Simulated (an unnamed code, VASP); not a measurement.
**Cross-check of In17Ga15As32 (In0.535Ga0.465As, zincblende random alloy) between VASP and the unnamed code**

Wanted: the spread between two codes on one cell, functional and k mesh. The cell is invented: As first built, before any earlier steps moved the atoms or strained the cell (in the runner's words): 2x2x2 conventional cells of the InAs type (64 atoms: 15 Ga, 32 As, 17 In); In/Ga share their sites, the best of 600 random draws by like-pair counts in two shells; start lattice by linear mixing of the end members' cells; atoms moved at random by 0.02 A. It may not be a known or stable phase. The structure shown is the end of the unnamed-code relaxation below.

Method: plane waves, with VASP 6.6.1 beside it; PBE with D3(BJ), in the unnamed code.

### Step 1. Set-up

The cell holds 64 atoms: 15 Ga, 32 As and 17 In. Its edges and angles: a = 11.805 Å, b = 11.813 Å, c = 11.819 Å, α = 90.0°, β = 90.0°, γ = 90.0°. It derives from InAs (InAs type, space group 216), repeated 2×2×2. As first built, before any earlier steps moved the atoms or strained the cell (in the runner's words): 2x2x2 conventional cells of the InAs type (64 atoms: 15 Ga, 32 As, 17 In); In/Ga share their sites, the best of 600 random draws by like-pair counts in two shells; start lattice by linear mixing of the end members' cells; atoms moved at random by 0.02 A.

### Step 2. The unnamed code: relaxation, PBE with D3(BJ)

The unnamed code runs on its default PAW (the set named soft_2) files.

This run makes the geometry at which the two programs are then compared.

The input, input.yaml:

```yaml
crystal:
  lattice:
    - [11.95274, -0.00156, -0.00212]
    - [-0.00156, 11.95995, -0.00102]
    - [-0.00212, -0.00102, 11.96422]
  atoms:
    - { symbol: Ga, position: [0.00085, 0.0048, 0.0059] }
    - { symbol: Ga, position: [0.00352, 0.25006, 0.24637] }
    - { symbol: Ga, position: [0.25023, 0.00702, 0.24716] }
    - { symbol: Ga, position: [0.24798, 0.25419, 0.00692] }
    - { symbol: Ga, position: [0.25043, 0.25218, 0.49347] }
    - { symbol: Ga, position: [0.00421, 0.49515, 0.00393] }
    - { symbol: Ga, position: [0.2528, 0.49385, 0.24618] }
    - { symbol: Ga, position: [0.24966, 0.49446, 0.75536] }
    - { symbol: Ga, position: [0.49576, 0.25224, 0.24733] }
    - { symbol: Ga, position: [0.74927, 0.99995, 0.24966] }
    - { symbol: Ga, position: [0.75353, 0.99796, 0.75064] }
    - { symbol: Ga, position: [0.49535, 0.49761, 0.00773] }
    - { symbol: Ga, position: [0.50261, 0.74848, 0.25005] }
    - { symbol: Ga, position: [0.74855, 0.49933, 0.24698] }
    - { symbol: Ga, position: [0.7481, 0.75267, 0.4954] }
    - { symbol: As, position: [0.12944, 0.13262, 0.36903] }
    - { symbol: As, position: [0.12546, 0.37476, 0.12598] }
    - { symbol: As, position: [0.36993, 0.13423, 0.12881] }
    - { symbol: As, position: [0.37018, 0.36914, 0.36754] }
    - { symbol: As, position: [0.12664, 0.12741, 0.89208] }
    - { symbol: As, position: [0.13731, 0.37289, 0.6239] }
    - { symbol: As, position: [0.36904, 0.13121, 0.61498] }
    - { symbol: As, position: [0.36881, 0.37845, 0.8862] }
    - { symbol: As, position: [0.1333, 0.61754, 0.36391] }
    - { symbol: As, position: [0.12524, 0.88704, 0.12567] }
    - { symbol: As, position: [0.38099, 0.61883, 0.13383] }
    - { symbol: As, position: [0.37477, 0.87484, 0.35966] }
    - { symbol: As, position: [0.12314, 0.61181, 0.87704] }
    - { symbol: As, position: [0.12568, 0.87466, 0.6224] }
    - { symbol: As, position: [0.36878, 0.61647, 0.63209] }
    - { symbol: As, position: [0.37541, 0.87506, 0.87598] }
    - { symbol: As, position: [0.62341, 0.12699, 0.35798] }
    - { symbol: As, position: [0.61716, 0.37885, 0.13124] }
    - { symbol: As, position: [0.8809, 0.1191, 0.13382] }
    - { symbol: As, position: [0.87602, 0.37334, 0.36016] }
    - { symbol: As, position: [0.63119, 0.11942, 0.8697] }
    - { symbol: As, position: [0.62569, 0.37487, 0.62288] }
    - { symbol: As, position: [0.87091, 0.1217, 0.63098] }
    - { symbol: As, position: [0.88187, 0.38091, 0.88269] }
    - { symbol: As, position: [0.63082, 0.63069, 0.36896] }
    - { symbol: As, position: [0.62546, 0.87476, 0.13685] }
    - { symbol: As, position: [0.87707, 0.61129, 0.12324] }
    - { symbol: As, position: [0.86332, 0.87572, 0.37301] }
    - { symbol: As, position: [0.61707, 0.61721, 0.88633] }
    - { symbol: As, position: [0.63615, 0.87445, 0.62433] }
    - { symbol: As, position: [0.86904, 0.63142, 0.61518] }
    - { symbol: As, position: [0.87736, 0.88718, 0.87991] }
    - { symbol: In, position: [0.99844, 0.00234, 0.49562] }
    - { symbol: In, position: [0.00462, 0.24999, 0.75414] }
    - { symbol: In, position: [0.24795, 0.00499, 0.75167] }
    - { symbol: In, position: [0.99837, 0.74994, 0.2475] }
    - { symbol: In, position: [0.24988, 0.74586, 0.00413] }
    - { symbol: In, position: [0.00251, 0.49769, 0.49545] }
    - { symbol: In, position: [0.99819, 0.74976, 0.75194] }
    - { symbol: In, position: [0.25333, 0.74718, 0.49548] }
    - { symbol: In, position: [0.50054, 0.00217, 0.00518] }
    - { symbol: In, position: [0.7516, 0.24941, 0.00575] }
    - { symbol: In, position: [0.50227, 0.99949, 0.4934] }
    - { symbol: In, position: [0.49604, 0.25163, 0.75175] }
    - { symbol: In, position: [0.75041, 0.24762, 0.49327] }
    - { symbol: In, position: [0.75095, 0.74961, 0.00374] }
    - { symbol: In, position: [0.49832, 0.50037, 0.49428] }
    - { symbol: In, position: [0.50241, 0.7472, 0.75014] }
    - { symbol: In, position: [0.7503, 0.50277, 0.75206] }
kpoints:
  mp_grid: { grid: [2, 2, 2], shift: [0.5, 0.5, 0.5] }
hamiltonian:
  xc: pbe
  dispersion: d3bj
scf:
  occupations: { method: fermi_dirac, width: 0.01 }
output:
  forces: true
  stress: true
relax:
  f_tol: 0.02
  max_steps: 25
  cell: { stress_tol: 0.1 }
```

Run with:

```console
$ dft run input.yaml --threads 32 --pin off --max-ram 143360MiB --backend cuda --events-out ev --progress --plain --runs-dir out
```

Numbers of over 12 decimals in the logs are rounded to 6 here.

The program printed:

```text
Engine: dft, aarch64-unknown-linux-gnu
Pseudopotentials: kind: paw
Pseudopotential: Ga, paw, valence charge 13, recommended cutoff 420 eV (normal), Ga.paw
Pseudopotential: As, paw, valence charge 15, recommended cutoff 420 eV (normal), As.paw
Pseudopotential: In, paw, valence charge 13, recommended cutoff 420 eV (normal), In.paw
device memory: the entry about to start is reckoned to put 22.5 GiB on a device that reports 182.5 GiB free
GPU FFT provider: cuFFT
GPU libraries: cuBLAS 13.8.1, cuFFT 12.4.0, cuSOLVER 12.3.2
GPU matrix products: emulated (plane waves: as basis.precision tells), large ones in fixed point in workspaces of 1.00 GiB
Crystal: 64 atoms, lattice volume = 1710.335 Å³
Basis set: ecut = 420 eV, 33371 PW (Γ), exchange–correlation on 160×160×160 points (8 copies of the dense FFT grid, shifted against one another)
Bands: 538, of which v1, the nominal top of the filled ones, is band 448 counted from 1 (447 counted from 0)
k-points: 4 of 8 (time reversal used)
GPU buffer pool allocated for 512000 grid points (all kernels)
GPU transforms: local potential and band sums: pruned to the plane-wave sphere, on 80×80×80
relax step   1: F+E_penalty+E_count = -307342.17080337 eV  Δ(F+E_penalty+E_count) = +0.000e0 eV  max|allowed force component| = 8.352e-3 eV/Å  Δτ_max = 0.0000 Å  P = -2.014 GPa  Ω = 1710.335 Å³  (9 SCF iters, dr2 threshold 1.00e-7 eV, accepted)
[...]
relax step   2: F+E_penalty+E_count = -307342.43527528 eV  Δ(F+E_penalty+E_count) = -2.645e-1 eV  max|allowed force component| = 2.604e-1 eV/Å  Δτ_max = 0.0240 Å  P = +1.097 GPa  Ω = 1620.739 Å³  energy of the carried Pulay correction = +1.846e-2 eV  (7 SCF iters, dr2 threshold 6.40e-6 eV, accepted)
[...]
relax step   3: F+E_penalty+E_count = -307342.58725783 eV  Δ(F+E_penalty+E_count) = -1.520e-1 eV  max|allowed force component| = 3.772e-2 eV/Å  Δτ_max = 0.0325 Å  P = -0.055 GPa  Ω = 1649.421 Å³  energy of the carried Pulay correction = +1.244e-2 eV  (6 SCF iters, dr2 threshold 4.24e-6 eV, accepted)
[...]
relax step   4: F+E_penalty+E_count = -307342.58941571 eV  Δ(F+E_penalty+E_count) = -2.158e-3 eV  max|allowed force component| = 3.034e-3 eV/Å  Δτ_max = 0.0061 Å  P = +0.000 GPa  Ω = 1648.055 Å³  energy of the carried Pulay correction = +1.273e-2 eV  (6 SCF iters, dr2 threshold 8.89e-8 eV, accepted)
[...]
relax step   5: F+E_penalty+E_count = -307342.57624606 eV  Δ(F+E_penalty+E_count) = +1.317e-2 eV  max|allowed force component| = 3.041e-3 eV/Å  Δτ_max = 0.0000 Å  P = -0.000 GPa  Ω = 1648.055 Å³  stress off target by 2.10e-3 GPa  SCF on the basis re-selected at this cell (its energy is not comparable with the rows above)  (6 SCF iters)
basis re-selected at this cell: Δ(F+E_penalty+E_count) = +1.317e-2 eV, ΔP = -0.000 GPa vs the last step (what re-selecting the basis moved, of the pressure what is left beyond the Pulay correction that the steps carried, after the strain that the cell walked since its last selection, with what the two solves' SCF thresholds leave and, on support functions, any second-order correction that the steps lacked; it is no m [...]
SCF converged after 6 iterations
Free energy (F): -307342.576246 eV
Internal energy: -307342.576246 eV  (E = F + TS)
E sigma→0 (E₀):  -307342.576246 eV
Fermi energy:    8.103694 eV
--- Forces (eV/Å), atoms counted from 1 ---
  max |Σ_I F_I| component: 5.02e-7 eV/Å
--- Stress (GPa, compression-positive) ---
       -0.000006      -0.001541      -0.000626
       -0.001541      -0.000927       0.000151
       -0.000626       0.000151       0.000553
  P = ⅓ Tr σ = -0.0001 GPa (-0.001 kbar)
--- Band table (eV) ---
--- Relaxed structure (4 steps of the walk, 4 accepted, 1 SCFs on fresh bases) ---
  F+E_penalty+E_count = -307342.57624606 eV   max|allowed force component| = 3.041e-3 eV/Å   (the final SCF, on the basis selected at the relaxed cell)
  cell:  # Å, volume = 1648.0553 Å³
    - [11.804771, -0.00180727, -0.00278772]
    - [-0.00180737, 11.812505, -0.00144977]
    - [-0.00278795, -0.0014498, 11.818769]
  atoms:
    [... one line an atom ...]
```

Wall time 9.7 s (1 × NVIDIA GB200 with 32 threads of Arm Neoverse V2, shared host); peak memory 1.7 GiB.

### Step 3. VASP: single point, PBE with D3(BJ)

The same cell, functional, mesh and smearing now go to VASP, with its own data sets.

Lines of VASP's logs that name or quote its potential files are left out.

The input, INCAR:

```
SYSTEM = In17Ga15As32
PREC = Accurate
ENCUT = 400
EDIFF = 1E-06
NELM = 120
ISMEAR = -1
SIGMA = 0.01
LREAL = Auto
ALGO = Normal
GGA = PE
IVDW = 12
NBANDS = 336
LORBIT = 11
LWAVE = .FALSE.
LCHARG = .FALSE.
ISIF = 2
ISYM = 0
LASPH = .TRUE.
GGA_COMPAT = .FALSE.
EFERMI = MIDGAP
KPAR = 4
```

The input, POSCAR:

```
In17Ga15As32
1.0
   11.8047710000     -0.0018070000     -0.0027880000
   -0.0018070000     11.8125050000     -0.0014500000
   -0.0027880000     -0.0014500000     11.8187690000
Ga As In
15 32 17
Direct
    0.0007500000      0.0047300000      0.0059600000
    0.0036800000      0.2500400000      0.2460700000
    0.2503200000      0.0071800000      0.2473400000
    0.2479700000      0.2542000000      0.0071000000
    0.2503200000      0.2524300000      0.4932100000
    0.0043300000      0.4950300000      0.0042900000
    0.2528400000      0.4935800000      0.2458200000
    0.2496700000      0.4943100000      0.7556200000
    0.4957400000      0.2523600000      0.2474100000
    0.7493200000      0.0000900000      0.2494200000
    0.7534800000      0.9976500000      0.7505700000
    0.4952000000      0.4973500000      0.0078900000
    0.5025600000      0.7483800000      0.2498200000
    0.7483600000      0.4994300000      0.2471000000
    0.7479800000      0.7526000000      0.4950800000
    0.1295600000      0.1328500000      0.3687600000
    0.1254500000      0.3746700000      0.1260600000
    0.3697900000      0.1344100000      0.1289800000
    0.3700800000      0.3691600000      0.3673500000
    0.1265600000      0.1275100000      0.8926000000
    0.1376900000      0.3729200000      0.6239400000
    0.3689100000      0.1314300000      0.6146500000
    0.3685900000      0.3785300000      0.8866200000
    0.1334400000      0.6171900000      0.3637200000
    0.1253700000      0.8873000000      0.1258900000
    0.3810700000      0.6187200000      0.1340800000
    0.3748500000      0.8750300000      0.3592100000
    0.1231000000      0.6114600000      0.8771700000
    0.1256400000      0.8745500000      0.6222500000
    0.3686300000      0.6161400000      0.6323700000
    0.3752400000      0.8751000000      0.8759500000
    0.6232300000      0.1269700000      0.3574900000
    0.6171500000      0.3789200000      0.1314500000
    0.8810100000      0.1190100000      0.1340200000
    0.8761100000      0.3733500000      0.3596900000
    0.6312900000      0.1193100000      0.8694800000
    0.6257200000      0.3748000000      0.6227300000
    0.8708300000      0.1215500000      0.6311000000
    0.8819300000      0.3810000000      0.8827500000
    0.6309500000      0.6307500000      0.3686700000
    0.6255300000      0.8746600000      0.1369200000
    0.8771000000      0.6109800000      0.1233500000
    0.8630400000      0.8758300000      0.3728800000
    0.6167300000      0.6170400000      0.8867500000
    0.6364800000      0.8743900000      0.6242500000
    0.8689300000      0.6316900000      0.6149400000
    0.8774900000      0.8875100000      0.8800300000
    0.9985500000      0.0025000000      0.4951600000
    0.0046900000      0.2499500000      0.7539600000
    0.2476800000      0.0053600000      0.7516800000
    0.9983300000      0.7500500000      0.2477500000
    0.2497500000      0.7457000000      0.0044300000
    0.0024000000      0.4975500000      0.4957900000
    0.9982600000      0.7496100000      0.7523700000
    0.2536300000      0.7471800000      0.4953400000
    0.5004500000      0.0023300000      0.0054400000
    0.7516000000      0.2494000000      0.0058900000
    0.5024700000      0.9994500000      0.4936600000
    0.4957400000      0.2518200000      0.7521000000
    0.7505700000      0.2473800000      0.4930000000
    0.7512300000      0.7496600000      0.0036400000
    0.4983000000      0.5005200000      0.4939100000
    0.5025900000      0.7473200000      0.7499200000
    0.7503200000      0.5029400000      0.7521300000
```

The input, KPOINTS:

```
Points of the shifted mesh
8
Reciprocal
 0.2500000000  0.2500000000  0.2500000000 1
 0.2500000000  0.2500000000  0.7500000000 1
 0.2500000000  0.7500000000  0.2500000000 1
 0.2500000000  0.7500000000  0.7500000000 1
 0.7500000000  0.2500000000  0.2500000000 1
 0.7500000000  0.2500000000  0.7500000000 1
 0.7500000000  0.7500000000  0.2500000000 1
 0.7500000000  0.7500000000  0.7500000000 1
```

The projector-augmented-wave data sets are Ga_d, As and In_d (PBE family, release 64).

Run with:

```console
$ mpirun -np 8 vasp_std
```

The program printed:

```text
[banner, memory and clock lines left out]
running    8 mpi-ranks, on    1 nodes
[...]
|                                                                             |
|           W    W    AA    RRRRR   N    N  II  N    N   GGGG   !!!           |
|           W    W   A  A   R    R  NN   N  II  NN   N  G    G  !!!           |
|           W    W  A    A  R    R  N N  N  II  N N  N  G       !!!           |
|           W WW W  AAAAAA  RRRRR   N  N N  II  N  N N  G  GGG   !            |
|           WW  WW  A    A  R   R   N   NN  II  N   NN  G    G                |
|           W    W  A    A  R    R  N    N  II  N    N   GGGG   !!!           |
|                                                                             |
|     For optimal performance we recommend to set                             |
|       NCORE = 2 up to number-of-cores-per-socket                            |
|     NCORE specifies how many cores store one orbital (NPAR=cpu/NCORE).      |
|     This setting can greatly improve the performance of VASP for DFT.       |
|     The default, NCORE=1 might be grossly inefficient on modern             |
|     multi-core architectures or massively parallel machines. Do your        |
|     Unfortunately you need to use the default for GW and RPA                |
|     calculations (for HF NCORE is supported but not extensively tested      |
|     yet).                                                                   |
|                                                                             |

 LDA part: xc-table for (Slater+PW92), standard interpolation
 POSCAR, INCAR and KPOINTS ok, starting setup
[...]
entering main loop
       N       E                     dE             d eps       ncg     rms          rms(c)
DAV:   1     0.653735313464E+04    0.65374E+04   -0.20069E+05  5440   0.183E+03
DAV:   2     0.127419546111E+04   -0.52632E+04   -0.51515E+04  5472   0.534E+02
DAV:   3    -0.628473617197E+02   -0.13370E+04   -0.12540E+04  6240   0.237E+02
DAV:   4    -0.245775519375E+03   -0.18293E+03   -0.17639E+03  6568   0.769E+01
[...]
DAV:  17    -0.253757014624E+03   -0.39205E-05   -0.21378E-05  4912   0.191E-02    0.237E-03
DAV:  18    -0.253757015912E+03   -0.12887E-05   -0.75297E-06  3952   0.115E-02    0.770E-03
DAV:  19    -0.253757016023E+03   -0.11048E-06   -0.12199E-06  3576   0.555E-03
   1 F= -.27403212E+03 E0= -.27403212E+03  d E =0.000000E+00
```

Hardware: 8 MPI ranks of Intel Xeon Platinum 8259CL at 2.50GHz (Skylake/Cascade Lake), shared host.

From OUTCAR (step 3):

```text
 Edisp (eV)  -20.27510

  Total       0.03119     0.02098     0.08513    -0.01643    -0.01140    -0.03200
  in kB       0.03032     0.02039     0.08276    -0.01597    -0.01108    -0.03111
  external pressure =        0.04 kB  Pullay stress =        0.00 kB

 POSITION                                       TOTAL-FORCE (eV/Angst)
 -----------------------------------------------------------------------------------
      0.00883      0.05586      0.07043         0.000439     -0.001989      0.002345
      0.04230      2.95324      2.90787         0.000453      0.000075      0.001763
      2.95427      0.08400      2.92255        -0.000140      0.001361      0.000722
      2.92675      3.00228      0.08285         0.000767     -0.001001      0.000890
      2.95314      2.98066      5.82807        -0.002639      0.002411     -0.001605
      0.05021      5.84753      0.04997         0.001346      0.002098      0.004891
      2.98314      5.82960      2.90387        -0.000056     -0.000209     -0.000087
      2.94430      5.83749      8.92909        -0.001230      0.000010      0.003161
      5.85095      2.97975      2.92233         0.000112      0.001161      0.000716
      8.84486     -0.00065      2.94575        -0.000959      0.002640     -0.003094
      8.89076     11.78230      8.86727        -0.001477     -0.002595      0.001911
      5.84480      5.87404      0.09115        -0.000983     -0.002300      0.002602
      5.93056      8.83897      2.95008        -0.000641     -0.002769      0.001235
      8.83263      5.89781      2.91761        -0.003955     -0.000619      0.001090
[...]
-----------------------------------------------------------------------------------
    total drift:                                0.024028     -0.010588     -0.066030

  FREE ENERGIE OF THE ION-ELECTRON SYSTEM (eV)
  ---------------------------------------------------
  free  energy   TOTEN  =      -274.0321203439 eV

  energy  without entropy=     -274.0321203439  energy(sigma->0) =     -274.03212034

[... 2 further parts left out ...]
```

The run ends at a pressure of 0.00 GPa, with forces up to 0.015 eV/Å.

### Step 4. Differences

Known differences besides the potentials themselves: the data sets hold 896 valence electrons in the unnamed code (on its default PAW (the set named soft_2) files) and 576 in VASP; the cutoff is 420 eV in the unnamed code and 400 eV in VASP (PREC = Accurate, projectors in real space). Total energies have different zeros and are not compared.

The two programs side by side:

| quantity | unnamed code | VASP | difference |
| --- | --- | --- | --- |
| gap on the k mesh (eV) | 1.032 | 1.028 | +0.004 |

A gap on the mesh is an upper bound, since the band edges may lie between its points.

### Step 5. Summary of results

```
difference in gap on the k mesh (single point, PBE with D3(BJ)) : 0.0040 eV
```

**Reading.** The difference in gap on the k mesh is 0.0040 eV (single point, PBE with D3(BJ)), within the 0.08 eV picked in this series as the mark of a large difference. The data sets hold unlike numbers of valence electrons (896 in the unnamed code and 576 in VASP), so part of the differences may come from the potentials. How closely two codes agree says nothing of how well the functional describes the real material.

[Lines on the potential files, build, host, timing and source positions are cut from VASP's logs without a mark.]

[Logs are printed without paths, hosts, clocks, repeated set-up lines and the standing remarks that a program may print on its own settings, such as how far it seeks lower states.]

[Hosts, paths, dates, database ids (printed as entryN), source tags and the programs' standing remarks are cut or masked in the printed files.]

[VASP runs that did not converge can be left out without a line of their own.]
